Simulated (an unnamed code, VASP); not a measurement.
# Two plane-wave programs on HfBe2

```xyz
3
Lattice="3.7795 0.0000 0.0000 -1.8898 3.2731 0.0000 0.0000 0.0000 3.1700" Properties=species:S:1:pos:R:3 pbc="T T T"
Be    0.0000    2.1821    1.5850
Be    1.8898    1.0910    1.5850
Hf    0.0000    0.0000    0.0000
```

Alike in both runs: task single point; functional PBEsol; k mesh 6 × 6 × 6; occupations gaussian, width 0.1 eV; no spin polarisation.

```csv
,VASP,unnamed code
version,VASP 6.6.1,unnamed code
potentials or method,"VASP PAW PBE potentials, release 64 (Be, Hf_pv), cutoff 520 eV","scalar-relativistic, plane waves, PAW"
valence electrons in the cell,14,30
```

|  | VASP | unnamed code | unnamed code less VASP |
| --- | --- | --- | --- |
| gap on the k mesh at the Fermi level (eV) | none | none | - |
| pressure (GPa) | -2.4 | -2.5 | -0.07 |
| traceless stress, the component that is largest in VASP (GPa) | -1.55 | -1.42 | +0.129 |

VASP's potentials were made for PBE, not for PBEsol. A gap of «none» marks a metal or a gap that the smearing closes. With one functional, cell and mesh, what is left measures potentials, basis and numerics. VASP's potentials hold 14 valence electrons a cell and the unnamed code's 30, so a difference there can come from the potentials and not from the codes.

Spin-orbit coupling is off throughout.

How long it took:

- unnamed code: 1.6 s of wall time on 2 threads of an Arm Neoverse N1, started by `dft run input.yaml --threads 2 --pin off --max-ram 4096MiB --backend cpu --events-out ev --progress --plain --runs-dir out`.

Each time is that of a single run on a shared host, so it is rough. A run may also have computed things that aren't shown. The unnamed code was a development build.
